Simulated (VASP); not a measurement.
# CsH (Fm-3m) in VASP: a series of runs

CsH is run at these levels: PBEsol; tasks: single point, relaxation of cell and atoms.

Program: VASP 6.6.1. These are calculated values, not measurements. Logs are shortened: lines on timing, memory, paths and dates and some standing lists are left out, and cuts for length are marked.

### 1 The cell of the first run

It takes space group Fm-3m (No. 225, cubic). Conventional cell: a = 6.248 Å, b = 6.248 Å, c = 6.248 Å, α = 90.00°, β = 90.00°, γ = 90.00°. Within 4.1 Å of Cs (site symmetry m-3m) lie 6 H at 3.12 Å. H (site symmetry m-3m) has 6 Cs at 3.12 Å within 4.1 Å.

### 2 Single point, PBEsol, non-collinear spin, zero start, spin-orbit coupling

The input, INCAR:

```
PREC = Accurate ; ENCUT = 520
EDIFF = 1E-6 ; ISMEAR = 0
SIGMA = 0.02 ; LREAL = F
LASPH = T ; NELM = 150
ALGO = Normal ; ISIF = 2
LWAVE = F ; LCHARG = T
MAGMOM = 0 0 0 0 0 0 ; LORBIT = 11
LSORBIT = T ; GGA_COMPAT = F
LORBMOM = T ; GGA = PS
LVHAR = T ; NBANDS = 22
```

The input, KPOINTS:

```
regular mesh
0
Gamma
  6 6 6
```

The input, POSCAR:

```
CsH
1.0
    0.0000000000      3.1240897318      3.1240897318
    3.1240897318      0.0000000000      3.1240897318
    3.1240897318      3.1240897318      0.0000000000
Cs H
1 1
Direct
    0.0000000000      0.0000000000      0.0000000000
    0.5000000000      0.5000000000      0.5000000000
```

Potentials or basis: VASP PAW PBE potentials, release 64 (Cs_sv, H).

Command:

```bash
$ cat potpaw_PBE.64/Cs_sv/POTCAR potpaw_PBE.64/H/POTCAR > POTCAR
$ mpirun -np 1 vasp_ncl > vasp.out
```

OUTCAR:

```text
PREC = Accurate
   ENCUT = 520
   EDIFF = 1E-6
   ISMEAR = 0
   LREAL = F
   LASPH = T
   NELM = 150
   ISIF = 2
   LORBIT = 11
   LSORBIT = T
   GGA = PS

 ion  position               nearest neighbor table
   1  0.000  0.000  0.000-
   2  0.500  0.500  0.500-

  LATTYP: Found a face centered cubic cell.
 ALAT       =     6.2481794636

  Lattice vectors:

 A1 = (   0.0000000000,   3.1240897318,   3.1240897318)
 A2 = (   3.1240897318,   0.0000000000,   3.1240897318)
 A3 = (   3.1240897318,   3.1240897318,   0.0000000000)

Analysis of symmetry for initial positions (statically):
=====================================================================
 Subroutine PRICEL returns:
 Original cell was already a primitive cell.

 Routine SETGRP: Setting up the symmetry group for a
 face centered cubic supercell.

 Subroutine GETGRP returns: Found 48 space group operations
 (whereof 48 operations were pure point group operations)
 out of a pool of 48 trial point group operations.

The static configuration has the point symmetry O_h .

Analysis of symmetry for dynamics (positions and initial velocities):
=====================================================================
 Subroutine PRICEL returns:
 Original cell was already a primitive cell.

 Routine SETGRP: Setting up the symmetry group for a
 face centered cubic supercell.

 Subroutine GETGRP returns: Found 48 space group operations
 (whereof 48 operations were pure point group operations)
 out of a pool of 48 trial point group operations.

The dynamic configuration has the point symmetry O_h .

Analysis of structural, dynamic, and magnetic symmetry:
=====================================================================
 Subroutine PRICEL returns:
 Original cell was already a primitive cell.

 Routine SETGRP: Setting up the symmetry group for a
 face centered cubic supercell.

 Subroutine GETGRP returns: Found 48 space group operations
 (whereof 48 operations were pure point group operations)
 out of a pool of 48 trial point group operations.

The overall configuration has the point symmetry O_h .

 Subroutine INISYM returns: Found 48 space group operations
 (whereof 48 operations are pure point group operations),
 and found     1 'primitive' translations

----------------------------------------------------------------------------------------

                                     Primitive cell

  volume of cell :      60.9818

  direct lattice vectors                    reciprocal lattice vectors
     0.000000000  3.124089732  3.124089732    -0.160046619  0.160046619  0.160046619
     3.124089732  0.000000000  3.124089732     0.160046619 -0.160046619  0.160046619
     3.124089732  3.124089732  0.000000000     0.160046619  0.160046619 -0.160046619

  length of vectors
     4.418130069  4.418130069  4.418130069     0.277208876  0.277208876  0.277208876

  position of ions in fractional coordinates (direct lattice)
     0.000000000  0.000000000  0.000000000
     0.500000000  0.500000000  0.500000000

  ion indices of the primitive-cell ions
   primitive index   ion index
                 1           1
                 2           2

----------------------------------------------------------------------------------------

 KPOINTS: regular mesh

Automatic generation of k-mesh.
 Grid dimensions read from file:
 generate k-points for:    6    6    6

 Generating k-lattice:

  Cartesian coordinates                     Fractional coordinates (reciprocal lattice)
    -0.026674437  0.026674437  0.026674437     0.166666667  0.000000000  0.000000000
     0.026674437 -0.026674437  0.026674437     0.000000000  0.166666667  0.000000000
     0.026674437  0.026674437 -0.026674437     0.000000000  0.000000000  0.166666667

  Length of vectors
     0.046201479  0.046201479  0.046201479

  Shift w.r.t. Gamma in fractional coordinates (k-lattice)
     0.000000000  0.000000000  0.000000000

 Subroutine IBZKPT returns following result:
 ===========================================

 Found     16 irreducible k-points:

 Following reciprocal coordinates:
            Coordinates               Weight
  0.000000  0.000000  0.000000      1.000000
  0.166667  0.000000  0.000000      8.000000
  0.333333  0.000000  0.000000      8.000000
  0.500000  0.000000  0.000000      4.000000
  0.166667  0.166667  0.000000      6.000000
  0.333333  0.166667  0.000000     24.000000
[... 28 lines left out ...]
   EDIFF  = 0.1E-05   stopping-criterion for ELM
   LREAL  =      F    real-space projection
   EDIFFG = 0.1E-04   stopping-criterion for IOM
   NSW    =      0    number of steps for IOM
   IBRION =     -1    ionic relax: 0-MD 1-quasi-New 2-CG
   NFREE  =      0    steps in history (QN), initial steepest desc. (CG)
   ISIF   =      2    stress and relaxation
   ISYM   =      2    0-nonsym 1-usesym 2-fastsym
   POTIM  = 0.5000    time-step for ionic-motion
   TEBEG  =    0.0;   TEEND  =   0.0 temperature during run
   PSTRESS=    0.0 pullay stress
   NELECT =      10.0000    total number of electrons
   NUPDOWN=      -1.0000    fix difference up-down
   EMIN   =  10.00;   EMAX   =-10.00  energy-range for DOS
   EFERMI =   0.00;   METHOD = LEGACY
   ISMEAR =     0;   SIGMA  =   0.02  broadening in eV -4-tet -1-fermi 0-gaus
   EFERMI_NEDOS =   21; number of points for ismear=-14 and -15
   IALGO  =     38    algorithm
   IMIX   =      4    mixing-type and parameters
     AMIX     =   0.40;   BMIX     =  1.00
     AMIX_MAG =   1.60;   BMIX_MAG =  1.00
  volume/ion in A,a.u.               =      30.49       205.76
  Fermi-wavevector in a.u.,A,eV,Ry     =   0.896069  1.693324 10.924651  0.802939
  Thomas-Fermi vector in A             =   2.018481
   LORBIT       =     11    0 simple, 1 ext, 2 COOP (PROOUT), +10 PAW based schemes
   GGA     = PS    functional components
   LHFCALC =     F    Hartree Fock is set to
   AEXX    =    0.0000 exact exchange contribution
   IVDW    =     0    specifies the selected vdW correction
   LEPSILON=     F    determine dielectric tensor
   LRPA    =     F    only Hartree local field effects (RPA)
 Gauss-broadening in eV      SIGMA  =   0.02
  energy-cutoff  :      520.00
  volume of cell :       60.98
 maximum number of plane-waves:      3352
 NGX is ok and might be reduce to    36
   NGX = 17   NGY = 17   NGZ = 17

 number of electron      10.0000000 magnetization       0.0000000      0.0000000      0.0000000

 number of electron      10.0000000 magnetization      -0.0000000      0.0000000      0.0000000

 number of electron      10.0000000 magnetization       0.0000000     -0.0000000     -0.0000000

 Free energy of the ion-electron system (eV)
  ---------------------------------------------------
  ext. energy  EPLUGINS =         0.00000000
  ---------------------------------------------------
  free energy    TOTEN  =        -4.75268337 eV

  energy without entropy =       -4.75268337  energy(sigma->0) =       -4.75268337

 E-fermi :   0.5117     XC(G=0):  -7.6394

 val. band max:        0.3673027691   @ k =   0.5000   0.0000   0.0000
 cond. band min:       2.3954776337   @ k =   0.5000   0.0000   0.0000
 fundamental gap:      2.0281748646
 Fermi energy:         0.5117462281

 k-point     1 :       0.0000    0.0000    0.0000
  band No.  band energies     occupation
      1     -21.1339      1.00000
      2     -21.1339      1.00000
      3      -8.6279      1.00000
      4      -8.6279      1.00000
      5      -6.9840      1.00000
      6      -6.9840      1.00000
[... 389 lines left out ...]
     21       9.4407      0.00000
     22       9.4408      0.00000

------------------------ aborting loop because EDIFF is reached ----------------------------------------

  FORCE on cell =-STRESS in cart. coord.  units (eV):
  Direction    XX          YY          ZZ          XY          YZ          ZX
  --------------------------------------------------------------------------------------
  -------------------------------------------------------------------------------------
  Total        0.0247484      0.0247484      0.0247484     -0.0000000     -0.0000000      0.0000000
  in kB        0.6502151      0.6502151      0.6502151     -0.0000000     -0.0000000      0.0000000
  external PRESSURE =       0.6502151 kB  Pullay stress =       0.0000000 kB

 VOLUME and BASIS-vectors are now :
 -----------------------------------------------------------------------------
  energy-cutoff  :      520.00
  volume of cell :       60.98
      direct lattice vectors                 reciprocal lattice vectors
     0.000000000  3.124089732  3.124089732    -0.160046619  0.160046619  0.160046619
     3.124089732  0.000000000  3.124089732     0.160046619 -0.160046619  0.160046619
     3.124089732  3.124089732  0.000000000     0.160046619  0.160046619 -0.160046619

 POSITION                                       TOTAL-FORCE (eV/Angst)
 -----------------------------------------------------------------------------------
      0.00000      0.00000      0.00000         0.000000     -0.000000      0.000000
      3.12409      3.12409      3.12409         0.000000      0.000000     -0.000000
 -----------------------------------------------------------------------------------
    total drift:                                0.000000      0.000000      0.000000

  FREE ENERGIE OF THE ION-ELECTRON SYSTEM (eV)
  ---------------------------------------------------
  free  energy   TOTEN  =        -4.7526833747 eV

  energy  without entropy=       -4.7526833747  energy(sigma->0) =       -4.75268337

 orbital moment (x)

 # of ion     p       d       tot
 ----------------------------------------
  1        -0.000   0.000  -0.000
  2        -0.000   0.000  -0.000
 ----------------------------------------
           -0.000   0.000  -0.000

 orbital moment (y)

 # of ion     p       d       tot
 ----------------------------------------
  1        -0.000  -0.000  -0.000
  2        -0.000   0.000  -0.000
 ----------------------------------------
           -0.000  -0.000  -0.000

 orbital moment (z)

 # of ion     p       d       tot
 ----------------------------------------
  1         0.000  -0.000  -0.000
  2         0.000   0.000   0.000
 ----------------------------------------
            0.000  -0.000  -0.000

 Spin-Orbit-Coupling matrix elements

 Ion:    1  E_soc:     -0.3292770
 l=   1
     0.0000000    -0.0548748    -0.0548748
    -0.0548748     0.0000000    -0.0548748
    -0.0548748    -0.0548748     0.0000000
 l=   2
     0.0000000    -0.0000005     0.0000000    -0.0000005    -0.0000042
    -0.0000005     0.0000000    -0.0000031    -0.0000005    -0.0000010
     0.0000000    -0.0000031     0.0000000    -0.0000031     0.0000000
    -0.0000005    -0.0000005    -0.0000031     0.0000000    -0.0000010
    -0.0000042    -0.0000010     0.0000000    -0.0000010     0.0000000
 l=   3
     0.0000000     0.0000000     0.0000000     0.0000000     0.0000000     0.0000000     0.0000000
     0.0000000     0.0000000     0.0000000     0.0000000     0.0000000     0.0000000     0.0000000
     0.0000000     0.0000000     0.0000000     0.0000000     0.0000000     0.0000000     0.0000000
     0.0000000     0.0000000     0.0000000     0.0000000     0.0000000     0.0000000     0.0000000
     0.0000000     0.0000000     0.0000000     0.0000000     0.0000000     0.0000000     0.0000000
     0.0000000     0.0000000     0.0000000     0.0000000     0.0000000     0.0000000     0.0000000
     0.0000000     0.0000000     0.0000000     0.0000000     0.0000000     0.0000000     0.0000000

 Ion:    2  E_soc:     -0.0000000
 l=   1
     0.0000000    -0.0000000    -0.0000000
    -0.0000000     0.0000000    -0.0000000
    -0.0000000    -0.0000000     0.0000000
 l=   2
     0.0000000     0.0000000     0.0000000     0.0000000     0.0000000
     0.0000000     0.0000000     0.0000000     0.0000000     0.0000000
     0.0000000     0.0000000     0.0000000     0.0000000     0.0000000
     0.0000000     0.0000000     0.0000000     0.0000000     0.0000000
     0.0000000     0.0000000     0.0000000     0.0000000     0.0000000
 l=   3
     0.0000000     0.0000000     0.0000000     0.0000000     0.0000000     0.0000000     0.0000000
     0.0000000     0.0000000     0.0000000     0.0000000     0.0000000     0.0000000     0.0000000
     0.0000000     0.0000000     0.0000000     0.0000000     0.0000000     0.0000000     0.0000000
     0.0000000     0.0000000     0.0000000     0.0000000     0.0000000     0.0000000     0.0000000
     0.0000000     0.0000000     0.0000000     0.0000000     0.0000000     0.0000000     0.0000000
     0.0000000     0.0000000     0.0000000     0.0000000     0.0000000     0.0000000     0.0000000
     0.0000000     0.0000000     0.0000000     0.0000000     0.0000000     0.0000000     0.0000000

 total charge

# of ion       s       p       d       tot
------------------------------------------
    1        1.851   4.678   0.040   6.570
    2        0.478   0.000   0.000   0.479
--------------------------------------------------
tot          2.330   4.679   0.040   7.049

 magnetization (x)

# of ion       s       p       d       tot
------------------------------------------
    1        0.000   0.000   0.000   0.000
    2       -0.000   0.000   0.000  -0.000
--------------------------------------------------
tot         -0.000   0.000   0.000  -0.000

 magnetization (y)

# of ion       s       p       d       tot
------------------------------------------
    1        0.000   0.000  -0.000   0.000
    2       -0.000   0.000   0.000  -0.000
--------------------------------------------------
tot         -0.000   0.000  -0.000  -0.000

 magnetization (z)

# of ion       s       p       d       tot
------------------------------------------
    1        0.000   0.000   0.000   0.000
    2        0.000   0.000   0.000   0.000
--------------------------------------------------
tot          0.000   0.000   0.000   0.000
```

Wall time 75 s (1 thread of Intel Xeon 8259CL, shared host); peak memory 0.39 GiB.

Results:

```
Free energy                                           : -4.7527 eV
Pressure                                              : 0.1 GPa
Net moment                                            : 0.00 μB per cell
Valence electrons inside the program's atomic spheres : Cs 6.57; H 0.48
```

Moments on the atoms (μB; x, y, z):
```
Cs  0.00 0.00 0.00
H   0.00 0.00 0.00
```

Caveat: the PAW data sets were made with another functional, which shifts forces and pressure a little.

### 3 Relaxation of cell and atoms, PBEsol, non-collinear spin, zero start, spin-orbit coupling

This run uses another cell than the first one, of 32.40 Å³/atom.

The input, INCAR:

```
  PREC = Accurate
  ENCUT = 600
  EDIFF = 1E-6
  ISMEAR = 0
  SIGMA = 0.02
  LREAL = F
  LASPH = T
  NELM = 150
  ALGO = Normal
  ISIF = 3
  LWAVE = F
  LCHARG = F
  LNONCOLLINEAR = T
  MAGMOM = 0 0 0 0 0 0
  LORBIT = 11
  LSORBIT = T
  GGA_COMPAT = F
  LORBMOM = T
  GGA = PS
  IBRION = 2
  NSW = 80
  EDIFFG = -0.005
```

KPOINTS is that of step 2.

The input, POSCAR:

```
CsH
1.0
    0.0000000000      3.1880000000      3.1880000000
    3.1880000000      0.0000000000      3.1880000000
    3.1880000000      3.1880000000      0.0000000000
Cs H
1 1
Direct
    0.0000000000      0.0000000000      0.0000000000
    0.5000000000      0.5000000000      0.5000000000
```

Potentials or basis: VASP PAW PBE potentials, release 64 (Cs_sv, H).

Command:

```bash
$ cat potpaw_PBE.64/Cs_sv/POTCAR potpaw_PBE.64/H/POTCAR > POTCAR
$ mpirun -np 1 vasp_ncl > vasp.out
```

Wall time 3.2 min (1 thread of Intel Xeon 8259CL, shared host); peak memory 0.4 GiB.

It converged, with:

| Property | Result |
| --- | --- |
| Free energy | -4.7533 eV |
| Relaxed volume | 30.70 Å³/atom |
| Relaxed cell | a = 4.428 Å, b = 4.428 Å, c = 4.428 Å, α = 60.00°, β = 60.00°, γ = 60.00° |
| Space group after relaxing (to 0.1 Å) | Fm-3m (No. 225) |
| Energy gained by relaxing | 2.8 meV/atom |
| Ionic steps | 4 |
| Pressure after relaxing | 0.0 GPa |
| Net moment | 0.00 μB per cell |
| Valence electrons inside the program's atomic spheres | Cs 6.57; H 0.48 |

The path:
| step | energy change (eV) | largest force (eV/Å) | pressure (GPa) | volume (Å³) |
| --- | --- | --- | --- | --- |
| 1 | 0.0000 | 0.0000 | -0.50 | 64.80 |
| 2 | -0.0026 | 0.0000 | -0.38 | 63.85 |
| 3 | -0.0055 | 0.0000 | 0.05 | 61.06 |
| 4 | -0.0055 | 0.0000 | 0.00 | 61.40 |

Final structure:
```xyz
2
Lattice="0.0000 3.1311 3.1311 3.1311 0.0000 3.1311 3.1311 3.1311 0.0000" Properties=species:S:1:pos:R:3 pbc="T T T"
Cs    0.0000    0.0000    0.0000
H     3.1311    3.1311    3.1311
```

Moments on the atoms (μB; x, y, z):
```
Cs  0.00 0.00 0.00
H   0.00 0.00 0.00
```

Caveat: the PAW data sets were made with another functional, which shifts forces and pressure a little.
